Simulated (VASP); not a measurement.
# As (grey arsenic): electronic free energy of the static lattice less the lowest against volume, fitted and tested on a withheld row

The database entry behind the starting cell differs from later determinations by our own check (old inner coordinate), so it need not match the best structure at ambient conditions.

System: As (grey arsenic), 2 As in the cell, space group R-3m. From the study “As (grey arsenic) with r2SCAN: from relaxation to properties”.

Method: r2SCAN; plane waves and PAW (As) (VASP 6.6.1). Settings shared by all rows: PAW datasets (As), PAW release PBE 64, 9×9×9 k-mesh, ENCUT 400 eV, ISMEAR 0, SIGMA 0.05 eV. Spin-orbit coupling is left out; it would split some degenerate bands. The k-sampling is coarse for a metal, so the Fermi level, pressures and the shape of the cell carry errors. The bonds form layers, and without a dispersion term the spacing between them, and what depends on it, is unreliable. All values are for a static lattice at zero temperature.

Each row is one run; the cell is scaled evenly and the fractional positions agree within 0.0002.

Results; the value marked ? is withheld:

| volume (Å³/atom) | electronic free energy of the static lattice less the lowest (meV/atom) |
| --- | --- |
| 21.454 | 21.01 |
| 21.911 | 9.10 |
| 22.367 | 2.27 |
| 22.824 | 0.00 |
| 23.28 | ? |
| 23.736 | 7.40 |
| 24.193 | 16.28 |

**Question.** Choose a law, fit it, and give the withheld electronic free energy of the static lattice less the lowest (volume = 23.28 Å³/atom).

**Law.** Energy against volume follows the Birch–Murnaghan form, which is a polynomial in the Eulerian strain: third order, a cubic in t = (V/22.824)^(−2/3) − 1. In symbols, E = c0 + c1 t + c2 t² + c3 t³, with electronic free energy of the static lattice less the lowest in meV/atom.

**Fit.** Least squares on 6 rows gives c0 = 0.0064583, c1 = 9.9587, c2 = 11536.3 and c3 = 1462.67.

| volume (Å³/atom) | t | computed | fit | computed − fit |
| --- | --- | --- | --- | --- |
| 21.454 | 0.042131 | 21.01 | 21.013 | -0.003 |
| 21.911 | 0.02759 | 9.10 | 9.093 | 0.007 |
| 22.367 | 0.013575 | 2.27 | 2.271 | -0.001 |
| 22.824 | 0 | 0.00 | 0.006 | -0.006 |
| 23.736 | -0.025782 | 7.40 | 7.393 | 0.007 |
| 24.193 | -0.038089 | 16.28 | 16.283 | -0.003 |

The slope vanishes at t = -4.32e-4, so the minimum lies at V = 22.824 × (1 + t)^(−3/2) = 22.84 Å³/atom. There B = V d²E/dV² = (4/9)(1 + t)² (d²E/dt²) / V = 71.9 GPa.

Shape and fractional positions are held, so this modulus can lie above that of a cell free to relax.

**Prediction.** At volume = 23.28 Å³/atom, t = -0.013101, so the law predicts 1.853 meV/atom. The computed value is 1.85 meV/atom, within one unit of its last digit of the prediction. The row lies between fitted rows, so this is an interpolation. The miss is of the size of the rounding of the printed values.

Wall times in the study that this comes from, which may hold more runs than are used here (VASP, SCF, r2SCAN, As, 2 atoms, k-mesh 9×9×9, cutoff 400 eV): 6 runs, 53 to 64 s each, on 2 MPI ranks of AMD EPYC 7R43 (Zen 3), shared host.

[Hosts, paths, dates, database ids (printed as entryN), source tags and the programs' standing remarks are cut or masked in the printed files.]

[A measured line is paired with the nearest computed mode of its activity, which favours agreement.]

[In band tables of VASP the shares of atoms and orbitals are scaled to a sum of 1 inside the atoms' spheres.]
